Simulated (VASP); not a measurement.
# OsRu (P-6m2) in VASP: notebook

Runs on OsRu. Level: PBEsol+D3(BJ). Tasks: single point.

All numbers are computed with VASP 6.6.1; they aren't measurements. Logs are shortened: lines on timing, memory, paths and dates and some standing lists are left out, and cuts for length are marked.

### 1 The cell of the first run

The structure is hexagonal, space group P-6m2 (No. 187). Conventional cell: a = 2.727 Å, b = 2.727 Å, c = 4.300 Å, α = 90.00°, β = 90.00°, γ = 120.00°. Ru (site symmetry -6m2) has 6 Os at 2.66 Å and 6 Ru at 2.73 Å within 3.5 Å. Os (site symmetry -6m2) has 6 Ru at 2.66 Å and 6 Os at 2.73 Å within 3.5 Å.

### 2 Single point, PBEsol+D3(BJ)

Input file INCAR:

```
SYSTEM = OsRu
PREC = Accurate ; ENCUT = 600
EDIFF = 1E-6 ; ISMEAR = -1
SIGMA = 0.05 ; LREAL = .FALSE.
LASPH = .TRUE. ; NELM = 120
ALGO = Normal ; ISIF = 2
LWAVE = .FALSE. ; LCHARG = .FALSE.
GGA = PS ; IVDW = 12
NBANDS = 18 ; GGA_COMPAT = .FALSE.
```

Input file KPOINTS:

```
regular mesh
0
G
  3 3 2
  0 0 0
```

Input file POSCAR:

```
OsRu
1.0
    2.7270100000      0.0000000000      0.0000000000
   -1.3635050000      2.3616599364      0.0000000000
    0.0000000000      0.0000000000      4.3003200000
Ru Os
1 1
Direct
    0.0000000000      0.0000000000      0.0000000000
    0.3333333333      0.6666666667      0.5000000000
```

Potentials or basis: VASP PAW PBE potentials, release 64 (Ru_pv, Os).

Run with:

```sh
$ cat potpaw_PBE.64/Ru_pv/POTCAR potpaw_PBE.64/Os/POTCAR > POTCAR
$ mpirun -np 1 vasp_std > vasp.out
```

OUTCAR:

```text
SYSTEM = OsRu
   PREC = Accurate
   ENCUT = 600
   EDIFF = 1E-6
   ISMEAR = -1
   LREAL = .FALSE.
   LASPH = .TRUE.
   NELM = 120
   ISIF = 2
   GGA = PS
   IVDW = 12
 IVDW          = 12

 ion  position               nearest neighbor table
   1  0.000  0.000  0.000-   2 2.66   2 2.66   2 2.66   2 2.66   2 2.66   2 2.66
   2  0.333  0.667  0.500-   1 2.66   1 2.66   1 2.66   1 2.66   1 2.66   1 2.66

  LATTYP: Found a hexagonal cell.
 ALAT       =     2.7270100000
 C/A-ratio  =     1.5769359115

  Lattice vectors:

 A1 = (   2.7270100000,   0.0000000000,   0.0000000000)
 A2 = (  -1.3635050000,   2.3616599364,   0.0000000000)
 A3 = (   0.0000000000,   0.0000000000,   4.3003200000)

Analysis of symmetry for initial positions (statically):
=====================================================================
 Subroutine PRICEL returns:
 Original cell was already a primitive cell.

 Routine SETGRP: Setting up the symmetry group for a
 hexagonal supercell.

 Subroutine GETGRP returns: Found 12 space group operations
 (whereof 12 operations were pure point group operations)
 out of a pool of 24 trial point group operations.

The static configuration has the point symmetry D_3h.

Analysis of symmetry for dynamics (positions and initial velocities):
=====================================================================
 Subroutine PRICEL returns:
 Original cell was already a primitive cell.

 Routine SETGRP: Setting up the symmetry group for a
 hexagonal supercell.

 Subroutine GETGRP returns: Found 12 space group operations
 (whereof 12 operations were pure point group operations)
 out of a pool of 24 trial point group operations.

The dynamic configuration has the point symmetry D_3h.

 Subroutine INISYM returns: Found 12 space group operations
 (whereof 12 operations are pure point group operations),
 and found     1 'primitive' translations

----------------------------------------------------------------------------------------

                                     Primitive cell

  volume of cell :      27.6952

  direct lattice vectors                    reciprocal lattice vectors
     2.727010000  0.000000000  0.000000000     0.366701992  0.211715494  0.000000000
    -1.363505000  2.361659936  0.000000000     0.000000000  0.423430988  0.000000000
     0.000000000  0.000000000  4.300320000     0.000000000  0.000000000  0.232540834

  length of vectors
     2.727010000  2.727010000  4.300320000     0.423430988  0.423430988  0.232540834

  position of ions in fractional coordinates (direct lattice)
     0.000000000  0.000000000  0.000000000
     0.333333333  0.666666667  0.500000000

  ion indices of the primitive-cell ions
   primitive index   ion index
                 1           1
                 2           2

----------------------------------------------------------------------------------------

 KPOINTS: regular mesh

Automatic generation of k-mesh.
 Grid dimensions read from file:
 generate k-points for:    3    3    2

 Generating k-lattice:

  Cartesian coordinates                     Fractional coordinates (reciprocal lattice)
     0.122233997  0.070571831  0.000000000     0.333333333 -0.000000000  0.000000000
     0.000000000  0.141143663  0.000000000     0.000000000  0.333333333  0.000000000
     0.000000000  0.000000000  0.116270417     0.000000000  0.000000000  0.500000000

  Length of vectors
     0.141143663  0.141143663  0.116270417

  Shift w.r.t. Gamma in fractional coordinates (k-lattice)
     0.000000000  0.000000000  0.000000000

 Subroutine IBZKPT returns following result:
 ===========================================

 Found      6 irreducible k-points:

 Following reciprocal coordinates:
            Coordinates               Weight
  0.000000  0.000000  0.000000      1.000000
  0.333333  0.000000  0.000000      6.000000
  0.333333  0.333333  0.000000      2.000000
  0.000000  0.000000  0.500000      1.000000
  0.333333  0.000000  0.500000      6.000000
  0.333333  0.333333  0.500000      2.000000
   k-points           NKPTS =      6   k-points in BZ     NKDIM =      6   number of bands    NBANDS=     18
   number of dos      NEDOS =    301   number of ions     NIONS =      2
   total plane-waves  NPLWV =  20736
   dimension x,y,z NGX =    24 NGY =   24 NGZ =   36
   dimension x,y,z NGXF=    48 NGYF=   48 NGZF=   72
   ions per type =               1   1
   NGX,Y,Z   is equivalent  to a cutoff of  14.63, 14.63, 13.92 a.u.
   NGXF,Y,Z  is equivalent  to a cutoff of  29.26, 29.26, 27.83 a.u.
 SYSTEM =  OsRu
   PREC   = accura    normal or accurate (medium, high low for compatibility)
   ISTART =      0    job   : 0-new  1-cont  2-samecut
   ICHARG =      2    charge: 1-file 2-atom 10-const
   ISPIN  =      1    spin polarized calculation?
   LNONCOLLINEAR =      F non collinear calculations
   LSORBIT =      F    spin-orbit coupling
   LASPH  =      T    aspherical Exc in radial PAW
   ENCUT  =  600.0 eV  44.10 Ry    6.64 a.u.   5.45  5.45  8.59*2*pi/ulx,y,z
   NELM   =    120;   NELMIN=  2; NELMDL= -5     # of ELM steps
   EDIFF  = 0.1E-05   stopping-criterion for ELM
   LREAL  =      F    real-space projection
   EDIFFG = 0.1E-04   stopping-criterion for IOM
   NSW    =      0    number of steps for IOM
   IBRION =     -1    ionic relax: 0-MD 1-quasi-New 2-CG
   NFREE  =      0    steps in history (QN), initial steepest desc. (CG)
   ISIF   =      2    stress and relaxation
   ISYM   =      2    0-nonsym 1-usesym 2-fastsym
   POTIM  = 0.5000    time-step for ionic-motion
   TEBEG  =    0.0;   TEEND  =   0.0 temperature during run
   PSTRESS=    0.0 pullay stress
   NELECT =      22.0000    total number of electrons
   NUPDOWN=      -1.0000    fix difference up-down
   EMIN   =  10.00;   EMAX   =-10.00  energy-range for DOS
   EFERMI =   0.00;   METHOD = LEGACY
   ISMEAR =    -1;   SIGMA  =   0.05  broadening in eV -4-tet -1-fermi 0-gaus
   EFERMI_NEDOS =   21; number of points for ismear=-14 and -15
   IALGO  =     38    algorithm
   IMIX   =      4    mixing-type and parameters
     AMIX     =   0.40;   BMIX     =  1.00
     AMIX_MAG =   1.60;   BMIX_MAG =  1.00
  volume/ion in A,a.u.               =      13.85        93.45
  Fermi-wavevector in a.u.,A,eV,Ry     =   1.516168  2.865143 31.276618  2.298767
  Thomas-Fermi vector in A             =   2.625594
   LORBIT       =      0    0 simple, 1 ext, 2 COOP (PROOUT), +10 PAW based schemes
   GGA     = PS    functional components
   LHFCALC =     F    Hartree Fock is set to
   AEXX    =    0.0000 exact exchange contribution
   IVDW    =    12    specifies the selected vdW correction
   LEPSILON=     F    determine dielectric tensor
   LRPA    =     F    only Hartree local field effects (RPA)
 non-spin polarized calculation
  energy-cutoff  :      600.00
  volume of cell :       27.70
 maximum number of plane-waves:       954
 NGX is ok and might be reduce to    24
   NGX = 11   NGY = 11   NGZ = 17

 number of electron      22.0000003 magnetization

 Free energy of the ion-electron system (eV)
  ---------------------------------------------------
  ext. energy  EPLUGINS =         0.00000000
  ---------------------------------------------------
  free energy    TOTEN  =       -21.51970266 eV

  energy without entropy =      -21.49872631  energy(sigma->0) =      -21.50921449

 E-fermi :  11.3770     XC(G=0): -14.1897

 val. band max:       11.1951544324   @ k =   0.3333   0.0000   0.0000
 cond. band min:      11.4109037707   @ k =   0.0000   0.0000   0.5000
 fundamental gap:      0.2157493383
 Fermi energy:        11.3770238885

 k-point     1 :       0.0000    0.0000    0.0000
  band No.  band energies     occupation
      1     -32.2026      2.00000
      2     -31.5535      2.00000
      3     -31.5535      2.00000
      4       1.0818      2.00000
      5       4.1211      2.00000
      6       8.0402      2.00000
      7       8.0402      2.00000
      8       8.3137      2.00000
      9       8.9578      2.00000
     10       8.9578      2.00000
     11       9.4086      2.00000
     12       9.4086      2.00000
     13      11.5178      0.11301
     14      12.3427      0.00000
     15      12.3427      0.00000
     16      20.6014      0.00000
     17      21.3562      0.00000
     18      25.3515      0.00000

 k-point     2 :       0.3333    0.0000    0.0000
  band No.  band energies     occupation
      1     -32.1407      2.00000
      2     -32.0783      2.00000
      3     -31.6773      2.00000
      4       3.8989      2.00000
      5       5.0231      2.00000
      6       5.7396      2.00000
      7       7.3492      2.00000
      8       7.9693      2.00000
      9       8.6142      2.00000
     10       8.8733      2.00000
     11      11.1952      1.94871
     12      11.5067      0.13922
     13      11.7235      0.00195
     14      13.0866      0.00000
     15      20.0634      0.00000
     16      20.3273      0.00000
     17      21.3414      0.00000
     18      22.0180      0.00000

 k-point     3 :       0.3333    0.3333    0.0000
  band No.  band energies     occupation
      1     -32.1093      2.00000
      2     -32.0447      2.00000
      3     -32.0345      2.00000
      4       4.8533      2.00000
      5       5.8862      2.00000
      6       6.2021      2.00000
      7       6.6893      2.00000
      8       7.6330      2.00000
      9       7.9193      2.00000
     10       9.7772      2.00000
     11      11.9651      0.00002
     12      12.2863      0.00000
     13      12.6385      0.00000
     14      16.2915      0.00000
     15      17.9163      0.00000
     16      17.9957      0.00000
     17      21.3368      0.00000
     18      24.8383      0.00000

 k-point     4 :       0.0000    0.0000    0.5000
  band No.  band energies     occupation
      1     -32.2286      2.00000
      2     -31.5541      2.00000
      3     -31.5541      2.00000
      4       2.4898      2.00000
      5       4.6848      2.00000
      6       7.6370      2.00000
      7       7.6973      2.00000
      8       7.6973      2.00000
      9       7.8167      2.00000
     10       8.1553      2.00000
     11       8.1553      2.00000
     12      11.4109      0.67360
     13      11.4109      0.67360
     14      11.8416      0.00018
     15      11.8416      0.00018
     16      21.3353      0.00000
     17      24.8889      0.00000
     18      25.0787      0.00000

 k-point     5 :       0.3333    0.0000    0.5000
  band No.  band energies     occupation
      1     -32.1437      2.00000
      2     -32.0727      2.00000
      3     -31.6789      2.00000
      4       4.1108      2.00000
      5       4.8143      2.00000
      6       6.1228      2.00000
      7       6.6458      2.00000
      8       8.8745      2.00000
      9       9.5327      2.00000
     10       9.5490      2.00000
     11       9.6779      2.00000
     12      11.9509      0.00002
     13      12.1254      0.00000
     14      12.9253      0.00000
     15      13.3217      0.00000
     16      21.3355      0.00000
     17      23.5749      0.00000
     18      24.4390      0.00000

 k-point     6 :       0.3333    0.3333    0.5000
  band No.  band energies     occupation
      1     -32.1014      2.00000
      2     -32.0376      2.00000
      3     -32.0357      2.00000
      4       5.6349      2.00000
      5       5.6579      2.00000
      6       6.3256      2.00000
      7       6.4096      2.00000
      8       7.5136      2.00000
      9       8.1942      2.00000
     10       9.5569      2.00000
     11       9.7822      2.00000
     12      12.1670      0.00000
     13      12.4264      0.00000
     14      18.8967      0.00000
     15      19.5659      0.00000
     16      19.6738      0.00000
     17      21.3308      0.00000
     18      21.8933      0.00000

------------------------ aborting loop because EDIFF is reached ----------------------------------------

 Edisp (eV)   -1.25612

 E8    (eV) :    -0.8768

  FORCE on cell =-STRESS in cart. coord.  units (eV):
  Direction    XX          YY          ZZ          XY          YZ          ZX
  --------------------------------------------------------------------------------------
  -------------------------------------------------------------------------------------
  Total       2.40930     2.40930    -7.23793     0.00000     0.00000     0.00000
  in kB     139.37848   139.37848  -418.71652     0.00000     0.00000     0.00000
  external pressure =      -46.65 kB  Pullay stress =        0.00 kB

 VOLUME and BASIS-vectors are now :
 -----------------------------------------------------------------------------
  energy-cutoff  :      600.00
  volume of cell :       27.70
      direct lattice vectors                 reciprocal lattice vectors
     2.727010000  0.000000000  0.000000000     0.366701992  0.211715494  0.000000000
    -1.363505000  2.361659936  0.000000000     0.000000000  0.423430988  0.000000000
     0.000000000  0.000000000  4.300320000     0.000000000  0.000000000  0.232540834

 POSITION                                       TOTAL-FORCE (eV/Angst)
 -----------------------------------------------------------------------------------
      0.00000      0.00000      0.00000         0.000000      0.000000      0.000000
     -0.00000      1.57444      2.15016        -0.000000      0.000000      0.000000
 -----------------------------------------------------------------------------------
    total drift:                               -0.000000      0.000000      0.000000

  FREE ENERGIE OF THE ION-ELECTRON SYSTEM (eV)
  ---------------------------------------------------
  free  energy   TOTEN  =       -22.7758249908 eV

  energy  without entropy=      -22.7548486320  energy(sigma->0) =      -22.76533681
```

Run time: 3.9 s. Hardware: 1 thread of Intel Xeon 6975P-C (Granite Rapids), shared host; peak memory 0.16 GiB.

Results:

| Property | Result |
| --- | --- |
| Free energy | -22.7758 eV |
| Pressure | -4.7 GPa |
| Band gap on the k mesh | zero (bands 11 and 12 overlap by 2.56 eV) |
| Dispersion energy per atom | -0.628 eV |

Caveat: the k points lie up to 0.89 Å⁻¹ apart, too coarse for converged energies and pressures of a metal; three body term missing; the PAW data sets were made with another functional, which shifts forces and pressure a little; spin-orbit coupling is left out, which moves the levels of the heavy elements.

### 3 Single point, PBEsol+D3(BJ)

Input file INCAR:

```
ALGO = Normal
EDIFF = 1E-6
ENCUT = 600
GGA = PS
GGA_COMPAT = False
ISIF = 2
ISMEAR = -1
IVDW = 12
LASPH = True
LCHARG = True
LELF = True
LREAL = False
LVHAR = True
LWAVE = False
NBANDS = 18
NELM = 120
PREC = Accurate
SIGMA = 0.05
```

Input file KPOINTS:

```
k-points
0
Gamma
  4 4 3
```

POSCAR is that of step 2.

Potentials or basis: VASP PAW PBE potentials, release 64 (Ru_pv, Os).

Run with:

```sh
$ cat potpaw_PBE.64/Ru_pv/POTCAR potpaw_PBE.64/Os/POTCAR > POTCAR
$ mpirun -np 1 vasp_std > vasp.out
```

Run time: 4.4 s. Hardware: 1 thread of Intel Xeon 6975P-C (Granite Rapids), shared host; peak memory 0.16 GiB.

The run converged. Its results:

```yaml
Free_energy: -23.7037 eV
Pressure: -14.0 GPa
Band_gap_on_the_k_mesh: zero (bands 11 and 12 overlap by 2.99 eV)
Dispersion_energy_per_atom: -0.628 eV
```

Stress tensor (GPa, compression positive):
```
-12.04   0.00   0.00
  0.00 -12.04   0.00
  0.00   0.00 -17.90
```

Levels at points of the mesh, in eV from the Fermi level:
```csv
k point,band 8,band 9,band 10,band 11,band 12,band 13,band 14,band 15
"(0.00, 0.00, 0.00)",-2.58,-1.96,-1.96,-1.50,-1.50,0.58,1.47,1.47
"(0.50, 0.00, 0.00)",-2.39,-2.31,-1.66,1.49,2.32,2.65,4.06,5.99
```

Caveat: the k points lie up to 0.67 Å⁻¹ apart, too coarse for converged energies and pressures of a metal; three body term missing; the PAW data sets were made with another functional, which shifts forces and pressure a little; spin-orbit coupling is left out, which moves the levels of the heavy elements.

### 4 Single point, PBEsol+D3(BJ)

Input file INCAR:

```
PREC     = Accurate       # precision mode
ENCUT    = 600            # plane-wave cutoff, eV
EDIFF    = 1E-6           # SCF threshold, eV
ISMEAR   = -1             # smearing method
SIGMA    = 0.05           # smearing width, eV
LREAL    = F              # projectors in reciprocal space
LASPH    = T              # aspherical terms in the spheres
NELM     = 120            # most SCF steps
ALGO     = Normal         # electronic algorithm
ISIF     = 2              # what is computed and relaxed
LWAVE    = F              # write WAVECAR
LCHARG   = T              # write CHGCAR
GGA      = PS             # functional
IVDW     = 12             # dispersion correction
LELF     = T              # ELF
LVHAR    = T            
NBANDS   = 18             # bands
GGA_COMPAT= F
```

Input file KPOINTS:

```
Automatic mesh
0
Gamma
  5 5 3
```

POSCAR is that of step 3.

Run with:

```sh
$ cat potpaw_PBE.64/Ru_pv/POTCAR potpaw_PBE.64/Os/POTCAR > POTCAR
$ mpirun -np 1 vasp_std > vasp.out
```

It took 4.5 s on 1 thread of Intel Xeon 6975P-C (Granite Rapids), shared host; peak memory 0.16 GiB.

Results (log left out):

* Free energy: -23.5646 eV
* Pressure: -13.1 GPa
* Band gap on the k mesh: zero (bands 11 and 12 overlap by 2.67 eV)
* Dispersion energy per atom: -0.628 eV

Stress tensor (GPa, compression positive):
```
-16.25   0.00   0.00
  0.00 -16.25   0.00
  0.00   0.00  -6.68
```

Levels at points of the mesh, in eV from the Fermi level:
| k point | band 7 | band 8 | band 9 | band 10 | band 11 | band 12 | band 13 | band 14 | band 15 | band 16 |
| --- | --- | --- | --- | --- | --- | --- | --- | --- | --- | --- |
| (0.00, 0.00, 0.00) | -2.80 | -2.56 | -2.03 | -2.03 | -1.49 | -1.49 | 0.63 | 1.49 | 1.49 | 9.70 |

Caveat: the k points lie up to 0.53 Å⁻¹ apart, too coarse for converged energies and pressures of a metal; three body term missing; an empty level that is flat over the whole mesh marks a ghost state of the potentials, not a band; the PAW data sets were made with another functional, which shifts forces and pressure a little; spin-orbit coupling is left out, which moves the levels of the heavy elements.

(Continued in part 2 of 2.)
